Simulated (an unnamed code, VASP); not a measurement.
# Cross-check of GeSe between VASP and the unnamed code

Aim: how closely do two programs agree when they are given the same cell, functional and k mesh? Of the first pair: The cell is taken from a series of runs on this material, whose earlier steps may have relaxed, scaled, displaced or heated it; both programs get it as it stands.

Main program and level: unnamed code; plane waves, with VASP 6.6.1 beside it; PBE with D4 and BLYP with D3(BJ).

## 1. The structure

The structure is orthorhombic, space group Pnma (No. 62). The conventional cell has a = 10.790 Å, b = 3.820 Å, c = 4.380 Å, α = 90.00°, β = 90.00°, γ = 90.00°. Ge has 3 Se at 2.54 to 2.58 Å nearest. Nearest to Se lie 3 Ge at 2.54 to 2.58 Å. Farther neighbours and most contacts between anions are not listed.

## 2. VASP: relaxation of cell and atoms, PBE with D4

The relaxed volume is the usual yardstick between codes: in a stiff, nearly cubic crystal its relative difference is about their pressure difference at one cell divided by the bulk modulus.

Lines of VASP's logs that name or quote its potential files are left out.

File INCAR:

```
SYSTEM = GeSe
PREC = Accurate
ENCUT = 500
EDIFF = 1E-07
NELM = 120
ISMEAR = 0
SIGMA = 0.02
LREAL = .FALSE.
ALGO = Normal
GGA = PE
IVDW = 13
NBANDS = 49
LORBIT = 11
LWAVE = .FALSE.
LCHARG = .FALSE.
ISIF = 3
IBRION = 2
NSW = 80
EDIFFG = -0.005
LASPH = .TRUE.
GGA_COMPAT = .FALSE.
NELMIN = 4
EFERMI = MIDGAP
KPAR = 2
```

File POSCAR:

```
GeSe
1.0
   10.7900000000      0.0000000000      0.0000000000
    0.0000000000      3.8200000000      0.0000000000
    0.0000000000      0.0000000000      4.3800000000
Ge Se
4 4
Direct
    0.1210000000      0.7500000000      0.8940000000
    0.6210000000      0.7500000000      0.6060000000
    0.3790000000      0.2500000000      0.3940000000
    0.8790000000      0.2500000000      0.1060000000
    0.8520000000      0.7500000000      0.4970000000
    0.3520000000      0.7500000000      0.0030000000
    0.6480000000      0.2500000000      0.9970000000
    0.1480000000      0.2500000000      0.5030000000
```

File KPOINTS:

```
Automatic mesh
0
Gamma
2 6 6
0 0 0
```

PAW data sets: Ge_d and Se (PBE family, release 64).

Command:

```console
$ mpirun -np 2 vasp_std
```

Numbers of over 12 decimals in the logs are rounded to 6 here.

The log of the run:

```text
[banner, memory and clock lines left out]
running    2 mpi-ranks, on    1 nodes
 distrk:  each k-point on    1 cores,    2 groups
 distr:  one band on    1 cores,    1 groups

 POSCAR found type information on POSCAR GeSe
 POSCAR found :  2 types and       8 ions
 LDA part: xc-table for (Slater+PW92), standard interpolation
 POSCAR, INCAR and KPOINTS ok, starting setup
 FFT: planning ... GRIDC
 FFT: planning ... GRID_SOFT
 FFT: planning ... GRID
 WAVECAR not read
 entering main loop
       N       E                     dE             d eps       ncg     rms          rms(c)
DAV:   1     0.908267221324E+03    0.90827E+03   -0.35560E+04  3938   0.343E+03
DAV:   2     0.145179272676E+03   -0.76309E+03   -0.73237E+03  3136   0.948E+02
DAV:   3    -0.202786614823E+02   -0.16546E+03   -0.15792E+03  3635   0.225E+02
DAV:   4    -0.336444769258E+02   -0.13366E+02   -0.13122E+02  3773   0.696E+01
DAV:   5    -0.340478896678E+02   -0.40341E+00   -0.40183E+00  3605   0.127E+01    0.694E+00
DAV:   6    -0.337346994215E+02    0.31319E+00   -0.61152E-01  4392   0.439E+00    0.431E+00
DAV:   7    -0.337206379381E+02    0.14061E-01   -0.29402E-01  4018   0.212E+00    0.102E+00
DAV:   8    -0.337173292363E+02    0.33087E-02   -0.33150E-02  4138   0.139E+00    0.223E-01
DAV:   9    -0.337177682949E+02   -0.43906E-03   -0.42859E-03  3708   0.459E-01    0.784E-02
DAV:  10    -0.337178299392E+02   -0.61644E-04   -0.36903E-04  3672   0.974E-02    0.329E-02
DAV:  11    -0.337178564627E+02   -0.26523E-04   -0.48405E-05  4204   0.518E-02    0.111E-02
DAV:  12    -0.337178532415E+02    0.32212E-05   -0.11193E-05  3961   0.189E-02    0.351E-03
DAV:  13    -0.337178534767E+02   -0.23517E-06   -0.18474E-06  3232   0.691E-03    0.122E-03
DAV:  14    -0.337178534965E+02   -0.19782E-07   -0.17728E-07  2624   0.234E-03
   1 F= -.37039696E+02 E0= -.37039696E+02  d E =-.370397E+02
[... from here on, the cycles between the ionic steps are left out ...]
   2 F= -.37054429E+02 E0= -.37054429E+02  d E =-.147328E-01
   3 F= -.37055088E+02 E0= -.37055088E+02  d E =-.153923E-01
  15 F= -.37066497E+02 E0= -.37066497E+02  d E =-.342779E-03
  16 F= -.37066727E+02 E0= -.37066727E+02  d E =-.573379E-03
  17 F= -.37066703E+02 E0= -.37066703E+02  d E =-.549143E-03
  18 F= -.37066788E+02 E0= -.37066788E+02  d E =-.633942E-03
  19 F= -.37066905E+02 E0= -.37066905E+02  d E =-.116663E-03
  20 F= -.37066912E+02 E0= -.37066912E+02  d E =-.123666E-03
  21 F= -.37067020E+02 E0= -.37067020E+02  d E =-.108762E-03
  22 F= -.37067040E+02 E0= -.37067040E+02  d E =-.128348E-03
  23 F= -.37067096E+02 E0= -.37067096E+02  d E =-.557186E-04
  24 F= -.37067129E+02 E0= -.37067129E+02  d E =-.885849E-04
 curvature:  -3.50 expect dE=-0.653E-04 dE for cont linesearch -0.580E-08
 trial: gam= 0.34259 g(F)=  0.122E-05 g(S)=  0.174E-04 ort = 0.449E-06 (trialstep = 0.165E+01)
 search vector abs. value=  0.333E-04
 bond charge predicted
       N       E                     dE             d eps       ncg     rms          rms(c)
DAV:   1    -0.337308375838E+02    0.16895E-02   -0.10538E-02  4320   0.865E-01    0.117E-01
DAV:   2    -0.337305963879E+02    0.24120E-03   -0.79405E-04  4184   0.317E-01    0.619E-02
DAV:   3    -0.337305009299E+02    0.95458E-04   -0.23484E-04  4175   0.150E-01    0.134E-02
DAV:   4    -0.337304998205E+02    0.11093E-05   -0.44231E-05  3453   0.714E-02    0.668E-03
DAV:   5    -0.337304996888E+02    0.13171E-06   -0.27955E-06  4656   0.121E-02    0.234E-03
DAV:   6    -0.337304997097E+02   -0.20886E-07   -0.47130E-07  3097   0.665E-03
  25 F= -.37067132E+02 E0= -.37067132E+02  d E =-.372742E-05
 trial-energy change:   -0.000004  1 .order   -0.000006   -0.000031    0.000019
 step:   0.9147(harm=  1.0140)  dis= 0.00026  next Energy=   -37.067137 (dE=-0.825E-05)
 reached required accuracy - stopping structural energy minimisation
```

From OUTCAR (step 2):

```text
ion  position               nearest neighbor table
   1  0.121  0.750  0.894-   6 2.54   8 2.58   8 2.58
   2  0.621  0.750  0.606-   5 2.54   7 2.58   7 2.58
   3  0.379  0.250  0.394-   8 2.54   6 2.58   6 2.58
   4  0.879  0.250  0.106-   7 2.54   5 2.58   5 2.58
   5  0.852  0.750  0.497-   2 2.54   4 2.58   4 2.58
   6  0.352  0.750  0.003-   1 2.54   3 2.58   3 2.58
   7  0.648  0.250  0.997-   4 2.54   2 2.58   2 2.58
   8  0.148  0.250  0.503-   3 2.54   1 2.58   1 2.58

  LATTYP: Found a simple orthorhombic cell.
 ALAT       =     3.8200000000
 B/A-ratio  =     1.1465968586
 C/A-ratio  =     2.8246073298

 Subroutine GETGRP returns: Found  8 space group operations
 (whereof  2 operations were pure point group operations)

The static configuration has the point symmetry S_2 .
 The point group associated with its full space group is D_2h.

 Found     32 irreducible k-points:

   k-points           NKPTS =     32   k-points in BZ     NKDIM =     32   number of bands    NBANDS=     49

   dimension x,y,z NGX =    80 NGY =   28 NGZ =   32
   dimension x,y,z NGXF=   160 NGYF=   56 NGZF=   64

   ENCUT  =  500.0 eV  36.75 Ry    6.06 a.u.  19.67  6.96  7.99*2*pi/ulx,y,z

   NELECT =      80.0000    total number of electrons

 k-points in reciprocal lattice and weights: Automatic mesh
   0.00000000  0.00000000  0.00000000       0.014
   0.50000000  0.00000000  0.00000000       0.014
   0.00000000  0.16666667  0.00000000       0.028
   0.50000000  0.16666667  0.00000000       0.028
   0.00000000  0.33333333  0.00000000       0.028
   0.50000000  0.33333333  0.00000000       0.028
   0.00000000  0.50000000  0.00000000       0.014
   0.50000000  0.50000000  0.00000000       0.014
   0.00000000  0.00000000  0.16666667       0.028
[...]
0.00000000  0.50000000  0.50000000       0.014
   0.50000000  0.50000000  0.50000000       0.014

 average (electrostatic) potential at core
       1 -74.6856       2 -74.6856       3 -74.6856       4 -74.6856       5 -53.7395
       6 -53.7395       7 -53.7395       8 -53.7395

 E-fermi :   4.9017

 k-point     1 :       0.0000    0.0000    0.0000
  band No.  band energies     occupation
    ...
     36       2.7423      2.00000
     37       3.1298      2.00000
     38       3.3751      2.00000
     39       3.7826      2.00000
     40       4.3499      2.00000
     41       5.1351      0.00000
     42       7.3795      0.00000
     43       7.3798      0.00000
     44       7.3834      0.00000
     45       7.7230      0.00000
    ...

 k-point     2 :       0.5000    0.0000    0.0000
  band No.  band energies     occupation
    ...
     36       2.4330      2.00000
     37       2.7922      2.00000
     38       2.7922      2.00000
     39       4.1456      2.00000
     40       4.1456      2.00000
     41       7.0165      0.00000
     42       7.0165      0.00000
     43       7.0662      0.00000
     44       7.0662      0.00000
     45       8.2070      0.00000
    ...

 k-point     3 :       0.0000    0.1667    0.0000
  band No.  band energies     occupation
    ...
     36       2.7921      2.00000
     37       2.8979      2.00000
     38       3.7504      2.00000
     39       3.8364      2.00000
     40       4.0960      2.00000
     41       5.3428      0.00000
     42       6.7281      0.00000
     43       7.2883      0.00000
     44       7.7261      0.00000
     45       7.8318      0.00000
    ...

  DFT-D4 for vdW energy calculation

  Edisp (eV):   -3.33663

  Total       0.03120     0.02028     0.01085     0.00000     0.00000     0.00000
  in kB       0.27842     0.18092     0.09678     0.00000     0.00000     0.00000
  external pressure =        0.19 kB  Pullay stress =        0.00 kB

  energy-cutoff  :      500.00
  volume of cell :      179.57
      direct lattice vectors                 reciprocal lattice vectors
    10.825122377  0.000000000  0.000000000     0.092377709  0.000000000  0.000000000
     0.000000000  3.869592291  0.000000000     0.000000000  0.258425158  0.000000000
     0.000000000 -0.000000000  4.286755699     0.000000000 -0.000000000  0.233276648

 POSITION                                       TOTAL-FORCE (eV/Angst)
 -----------------------------------------------------------------------------------
      1.31310      2.90219      3.84150        -0.004303     -0.000000      0.001039
      6.72566      2.90219      2.58863        -0.004303      0.000000     -0.001039
      4.09946      0.96740      1.69813         0.004303     -0.000000      0.001039
      9.51202      0.96740      0.44525         0.004303      0.000000     -0.001039
      9.26362      2.90219      2.15723         0.002388     -0.000000      0.002134
      3.85106      2.90219      4.27290         0.002388      0.000000     -0.002134
      6.97406      0.96740      0.01386        -0.002388     -0.000000      0.002134
      1.56150      0.96740      2.12952        -0.002388      0.000000     -0.002134
 -----------------------------------------------------------------------------------
    total drift:                               -0.000000      0.000000     -0.000000

  FREE ENERGIE OF THE ION-ELECTRON SYSTEM (eV)
  ---------------------------------------------------
  free  energy   TOTEN  =       -37.0671323451 eV

  energy  without entropy=      -37.0671323451  energy(sigma->0) =      -37.06713235

 reached required accuracy - stopping structural energy minimisation

 total charge
# of ion       s       p       d       tot
------------------------------------------
    1        1.315   0.797  10.026  12.138
    2        1.315   0.797  10.026  12.138
    3        1.315   0.797  10.026  12.138
    4        1.315   0.797  10.026  12.138
    5        1.475   2.315   0.035   3.825
    6        1.475   2.315   0.035   3.825
    7        1.475   2.315   0.035   3.825
    8        1.475   2.315   0.035   3.825
--------------------------------------------------
tot         11.160  12.448  40.246  63.854

[... 3 further parts left out ...]
```

## 3. The unnamed code: relaxation of cell and atoms, PBE with D4

The unnamed code runs on its default PAW (the set named soft_2) files.

The same cell, functional, mesh and smearing now go to the unnamed code, which takes its cutoff from its data sets.

File input.yaml:

```yaml
crystal:
  lattice:
    - [10.79, 0.0, 0.0]
    - [0.0, 3.82, 0.0]
    - [0.0, 0.0, 4.38]
  atoms:
    - { symbol: Ge, position: [0.121, 0.75, 0.894] }
    - { symbol: Ge, position: [0.621, 0.75, 0.606] }
    - { symbol: Ge, position: [0.379, 0.25, 0.394] }
    - { symbol: Ge, position: [0.879, 0.25, 0.106] }
    - { symbol: Se, position: [0.852, 0.75, 0.497] }
    - { symbol: Se, position: [0.352, 0.75, 0.003] }
    - { symbol: Se, position: [0.648, 0.25, 0.997] }
    - { symbol: Se, position: [0.148, 0.25, 0.503] }
kpoints:
  mp_grid: { grid: [2, 6, 6] }
hamiltonian:
  xc: pbe
  dispersion: d4
scf:
  occupations: { method: gaussian, width: 0.02 }
output:
  forces: true
  stress: true
  eigenvalues: true
relax:
  adjacent_minimum: "off"
  f_tol: 0.005
  max_steps: 60
  cell: { stress_tol: 0.03 }
```

Command:

```console
$ dft run input.yaml --threads 4 --pin off --max-ram 16384MiB --backend cpu --events-out ev --progress --plain --runs-dir out
```

The log of the run:

```text
Engine: dft, aarch64-unknown-linux-gnu
Pseudopotentials: kind: paw
Pseudopotential: Ge, paw, valence charge 14, recommended cutoff 420 eV (normal), Ge.paw
Pseudopotential: Se, paw, valence charge 16, recommended cutoff 420 eV (normal), Se.paw
Functional definition: PBE
  parameter kappa = 0.804
  parameter beta = 0.066725
  exchange = pbe_x(kappa = kappa, mu = beta*pi^2/3)
  correlation = pbe_c(beta = beta)
Crystal: 8 atoms, lattice volume = 180.534 Å³
Basis set: ecut = 420 eV, 3547 PW (Γ), exchange–correlation on 150×54×60 points (8 copies of the dense FFT grid, shifted against one another)
Bands: 72, of which v1, the nominal top of the filled ones, is band 60 counted from 1 (59 counted from 0)
Symmetry: 8 space group operations
Space group: Pnma (ITA 62), of the structure as read, at distance tolerance 5.7e-5 Å
k-points: 32 of 72
Non-local potential: Ge, projectors of the file, l = 0: 2, l = 1: 2, l = 2: 3, l = 3: 1
Non-local potential: Se, projectors of the file, l = 0: 2, l = 1: 2, l = 2: 3, l = 3: 1
PAW form: soft (Blöchl's): semilocal exchange-correlation on the pseudo side does not see the compensation charge
PAW one-centre angular grid: Ge, 590 points (default); XC on 64 Gauss nodes
PAW one-centre angular grid: Se, 590 points (default); XC on 64 Gauss nodes
Initial density: superposition of atomic densities (neutral atoms: chi_scale 0, normalization atom), corrected by the library's trained network
Initial wavefunctions: pseudopotential atomic-orbital guess
Functional: x = pbe(κ = 0.804, μ = 0.219515), c = pbe(β = 0.066725)
SCF iter   1: F=—  HF=-39061.236755 eV  |F-HF|=—  |Δ(HF+E_count)|=         —  Δρ=1.33e-3  dr2=3.78e-3  ethr=1.77e-3  ⟨swp⟩=6.2  Hψ=7975  notcnv=0
preconditioner: auto → Resta (q_TF=auto, 2.549 Å⁻¹)  ε∞=2.7  [insulator: Δε(μ)=0.636 eV  Ē_g=18.715 eV  σ=0.020 eV  W_gap=1.00  n_scr=56 (ndim 8)  ℏωp=24.7 eV  f_vac=0.000  D(μ)=0.00/eV (n_scr^D=0)  ε∞_Penn≈2.7]
SCF iter   2: F=—  HF=-39061.235130 eV  |F-HF|=—  |Δ(HF+E_count)|=   1.62e-3  Δρ=7.00e-4  dr2=8.50e-4  ethr=3.15e-6  ⟨swp⟩=2.0  Hψ=4732  notcnv=0  defer=161
SCF iter   3: F=—  HF=-39061.235600 eV  |F-HF|=—  |Δ(HF+E_count)|=   4.69e-4  Δρ=2.00e-4  dr2=5.99e-5  ethr=7.09e-7  ⟨swp⟩=2.0  Hψ=4043  notcnv=0  defer=161
SCF iter   4: F=—  HF=-39061.235580 eV  |F-HF|=—  |Δ(HF+E_count)|=   2.00e-5  Δρ=8.13e-5  dr2=1.05e-5  ethr=4.99e-8  ⟨swp⟩=2.0  Hψ=4043  notcnv=0  defer=161
SCF iter   5: F=—  HF=-39061.235589 eV  |F-HF|=—  |Δ(HF+E_count)|=   9.30e-6  Δρ=1.62e-5  dr2=4.92e-7  ethr=8.78e-9  ⟨swp⟩=2.0  Hψ=4043  notcnv=0  defer=161
SCF iter   6: F=-39061.235589 eV  HF=-39061.235589 eV  |F-HF|=4.37e-8  |Δ(HF+E_count)|=   2.79e-7  Δρ=5.84e-6  dr2=4.78e-8  ethr=8.33e-11  ⟨swp⟩=7.8  Hψ=9964  notcnv=0
SCF 1 converged in 6 iterations: F = -39061.235589 eV  dr2 = 4.78e-8
  greatest PAW one-centre occupation: 1.000 electrons in one spin orbital (limit 2), on the Se atom at site 6 (counted from 0), in its partial waves of l = 2
relax step   1: F+E_penalty+E_count = -39061.23558908 eV  Δ(F+E_penalty+E_count) = +0.000e0 eV  max|allowed force component| = 2.338e-1 eV/Å  Δτ_max = 0.0000 Å  P = +0.665 GPa  Ω = 180.534 Å³  (6 SCF iters, dr2 threshold 1.00e-7 eV, accepted)
[...]
relax step   6: F+E_penalty+E_count = -39061.26034911 eV  Δ(F+E_penalty+E_count) = -2.280e-4 eV  max|allowed force component| = 3.749e-3 eV/Å  Δτ_max = 0.0053 Å  P = -0.009 GPa  Ω = 179.689 Å³  energy of the carried Pulay correction = +1.061e-4 eV  (6 SCF iters, dr2 threshold 2.73e-8 eV, accepted)
[...]
relax step   7: F+E_penalty+E_count = -39061.26022544 eV  Δ(F+E_penalty+E_count) = +1.237e-4 eV  max|allowed force component| = 3.760e-3 eV/Å  Δτ_max = 0.0000 Å  P = -0.009 GPa  Ω = 179.689 Å³  stress off target by 1.33e-2 GPa  SCF on the basis re-selected at this cell (its energy is not comparable with the rows above)  (7 SCF iters)
basis re-selected at this cell: Δ(F+E_penalty+E_count) = +1.237e-4 eV, ΔP = +0.000 GPa vs the last step (what re-selecting the basis moved, of the pressure what is left beyond the Pulay correction that the steps carried, after the strain that the cell walked since its last selection, with what the two solves' SCF thresholds leave and, on support functions, any second-order correction that the steps lacked; it is no m [...]
SCF converged after 7 iterations
Free energy (F): -39061.260225 eV
Harris-Foulkes:  -39061.260225 eV  (|F-HF|=7.28e-12)
Internal energy: -39061.260225 eV  (E = F + TS)
E sigma→0 (E₀):  -39061.260225 eV
Fermi energy:    9.267516 eV
--- Per-component energies (eV) ---
  E_band       = -2042.430976
  E_kinetic    = 912.971071
  E_local      = -18501.620997  (includes V_loc(G=0)·N_el)
  E_nonlocal   = -725.634263
  E_hartree    = 8631.020813
  E_xc         = -718.988804
  E_vxc        = -650.113119  (∫ρ·V_xc dr)
  E_paw        = -15705.237326  (= ΣΔE_a)
  E_vpaw       = -340.074201  (= ΣTr[D̂ρ^β])
  E_aug_tail   = -0.001187  (compensation charges beyond the density's cutoff)
  E_ewald      = -12950.433416
  E_disp       = -3.336118  (pairwise vdW)
  E_smearing   = -0.000000  (= −TS)
  E_closure    = 0.000000  (closes the sum)
  Σ components = -39061.260225   (vs F -39061.260225, Δ=0.00e0)
--- Forces (eV/Å), atoms counted from 1 ---
  atom   1  Ge     0.00375996     0.00000000    -0.00018653
  atom   2  Ge     0.00375996    -0.00000000     0.00018653
  atom   3  Ge    -0.00375996     0.00000000    -0.00018653
  atom   4  Ge    -0.00375996    -0.00000000     0.00018653
  atom   5  Se     0.00185041     0.00000000    -0.00072344
  atom   6  Se     0.00185041    -0.00000000     0.00072344
  atom   7  Se    -0.00185041     0.00000000    -0.00072344
  atom   8  Se    -0.00185041    -0.00000000     0.00072344
  max |Σ_I F_I| component: 1.08e-18 eV/Å
--- Stress (GPa, compression-positive) ---
       -0.005918       0.000000      -0.000000
        0.000000      -0.013323      -0.000000
       -0.000000      -0.000000      -0.006435
  P = ⅓ Tr σ = -0.0086 GPa (-0.086 kbar)
--- Band table (eV; the first three rows and the last of 32) ---
  k-point 0: bands = [... 56 lower, 7.4946, 7.7504, 8.1471, 8.7125, 9.5097, 11.7360, 11.7368, 11.7377, ... 8 higher]
  k-point 1: bands = [... 56 lower, 7.5192, 7.7647, 8.2425, 8.6640, 9.5690, 11.0767, 11.6352, 11.7679, ... 8 higher]
  k-point 2: bands = [... 56 lower, 7.5319, 8.3307, 8.4044, 9.0247, 9.9759, 10.1566, 10.5118, 10.8840, ... 8 higher]
  k-point 31: bands = [... 56 lower, 7.3948, 7.3948, 7.3948, 7.3948, 11.4711, 11.4711, 11.4711, 11.4711, ... 8 higher]
--- Relaxed structure (6 steps of the walk, 6 accepted, 1 SCFs on fresh bases) ---
  F+E_penalty+E_count = -39061.26022544 eV   max|allowed force component| = 3.760e-3 eV/Å   (the final SCF, on the basis selected at the relaxed cell)
  cell:  # Å, volume = 179.6890 Å³
    - [10.822828, 0, 0]
    - [0, 3.868050, 0]
    - [0, 0, 4.292287]
  atoms:
    - { symbol: Ge, position: [0.121049, 0.750000, 0.894661] }
    - { symbol: Ge, position: [0.621049, 0.750000, 0.605339] }
    - { symbol: Ge, position: [0.378951, 0.250000, 0.394661] }
    - { symbol: Ge, position: [0.878951, 0.250000, 0.105339] }
    - { symbol: Se, position: [0.855475, 0.750000, 0.503436] }
    - { symbol: Se, position: [0.355475, 0.750000, -0.00343624] }
    - { symbol: Se, position: [0.644525, 0.250000, 1.003436] }
    - { symbol: Se, position: [0.144525, 0.250000, 0.496564] }
```

It took 95 s on 4 threads of Arm Neoverse N1, shared host; peak memory 0.8 GiB.

The column dr2 measures how far the density is from self-consistency, as an energy; F and HF (Harris–Foulkes) agree once it is small.

## 4. Side by side

Known differences besides the potentials themselves: the data sets hold 120 valence electrons in the unnamed code (on its default PAW (the set named soft_2) files) and 80 in VASP; the cutoff is 420 eV in the unnamed code and 500 eV in VASP; the unnamed code adds a Pulay correction to the stress that steers its cell, VASP none. Total energies have different zeros and are not compared.

Both answers:

```
                                         quantity  unnamed   VASP  difference
                                      volume (Å³)  179.69  179.57     +0.07 %
edge a after relaxation, in the typed setting (Å)  10.823  10.825     -0.02 %
edge b after relaxation, in the typed setting (Å)   3.868   3.870     -0.04 %
edge c after relaxation, in the typed setting (Å)   4.292   4.287     +0.13 %
```

(Continued in part 2 of 2.)

[Lines on the potential files, build, host, timing and source positions are cut from VASP's logs without a mark.]

[Logs are printed without paths, hosts, clocks, repeated set-up lines and the standing remarks that a program may print on its own settings, such as how far it seeks lower states.]

[Hosts, paths, dates, database ids (printed as entryN), source tags and the programs' standing remarks are cut or masked in the printed files.]

[VASP runs that did not converge can be left out without a line of their own.]
